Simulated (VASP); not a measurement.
# Na3C4N4O4 (a cell with a defect): single point with PBE

Na3C4N4O4 (a cell with a defect):

```
CELL_PARAMETERS angstrom
-3.70931 -2.14157 5.11552
3.70931 -2.14157 5.11552
0.00000 4.28315 5.11552
ATOMIC_POSITIONS crystal
Na 0.49991 0.55703 0.39200
Na 0.96338 0.08572 0.40131
Na 0.42704 0.09056 0.90236
C 0.97118 0.98744 0.90355
C 0.51850 0.50950 0.92867
C 0.46929 0.02807 0.48049
C 0.03194 0.48701 0.48675
N 0.05783 0.09374 0.94304
N 0.53269 0.66231 0.95284
N 0.55800 0.14968 0.48557
N 0.08511 0.55058 0.58681
O 0.85320 0.93643 0.84070
O 0.48715 0.37018 0.88095
O 0.38088 0.92707 0.42690
O 0.94966 0.45436 0.36415
```

* Program: VASP 6.6.1
* Task: single point
* Functional: PBE
* Potentials or basis: VASP PAW PBE potentials, release 64 (Na_pv, C, N, O)
* Cutoff: 520 eV
* k mesh: 2 × 2 × 2
* Occupations: fermi-dirac, width 0.05 eV
* Spin: no spin polarisation

The largest force is 8.787 eV/Å. The band gap on the k mesh is 3.61 eV, direct.

Forces on the atoms (eV/Å):
```
Na  -0.004  0.053 -0.041
Na  -0.207  0.141 -0.115
Na  -0.847  0.478 -1.174
C    1.628 -0.902  2.078
C   -1.255  0.552 -3.856
C    0.259 -1.161 -2.381
C    1.289 -1.927 -8.475
N   -1.046  1.189 -0.770
N    3.008 -0.768  6.756
N   -0.277  0.281  0.503
N   -0.409  0.787  8.133
O   -0.554  0.173 -0.802
O   -0.912  0.130 -1.565
O   -0.027  0.322  1.573
O   -0.646  0.653  0.136
```

Levels at points of the mesh, in eV from the valence-band top:
| k point | band 38 | band 39 | band 40 | band 41 | band 42 | band 43 | band 44 | band 45 |
| --- | --- | --- | --- | --- | --- | --- | --- | --- |
| (0.00, 0.00, 0.00) | -0.72 | -0.47 | -0.29 | 0.00 | 3.61 | 5.39 | 5.83 | 6.21 |
| (0.50, 0.00, 0.00) | -0.74 | -0.52 | -0.36 | -0.12 | 4.58 | 4.95 | 5.74 | 6.06 |
| (0.00, 0.50, 0.00) | -0.67 | -0.52 | -0.40 | -0.16 | 4.63 | 5.33 | 5.61 | 5.82 |
| (0.00, 0.00, 0.50) | -0.72 | -0.59 | -0.39 | -0.02 | 4.35 | 5.38 | 5.79 | 5.90 |
| (0.50, 0.50, 0.00) | -0.75 | -0.63 | -0.39 | -0.08 | 4.91 | 5.42 | 5.56 | 5.73 |
| (0.50, 0.00, 0.50) | -0.72 | -0.44 | -0.36 | -0.18 | 4.62 | 5.39 | 5.64 | 5.90 |
| (0.00, 0.50, 0.50) | -0.72 | -0.54 | -0.45 | -0.12 | 4.62 | 5.37 | 5.76 | 5.95 |
| (0.50, 0.50, 0.50) | -0.74 | -0.55 | -0.28 | -0.05 | 4.23 | 5.34 | 5.55 | 6.05 |

It took 2.1 min on 1 thread of AMD EPYC 9R45 96-Core Processor (Zen 5) (shared host), peak memory 0.35 GiB.

Caveat: the k mesh is coarse (spacing up to 0.53 Å⁻¹), so the values aren't converged; the cell carries a net charge on a neutralising background, which shifts energy and pressure; the cell is charged against a uniform background, so pressure and absolute levels hang on convention; the standard files for N, O and F lose accuracy on very short bonds.
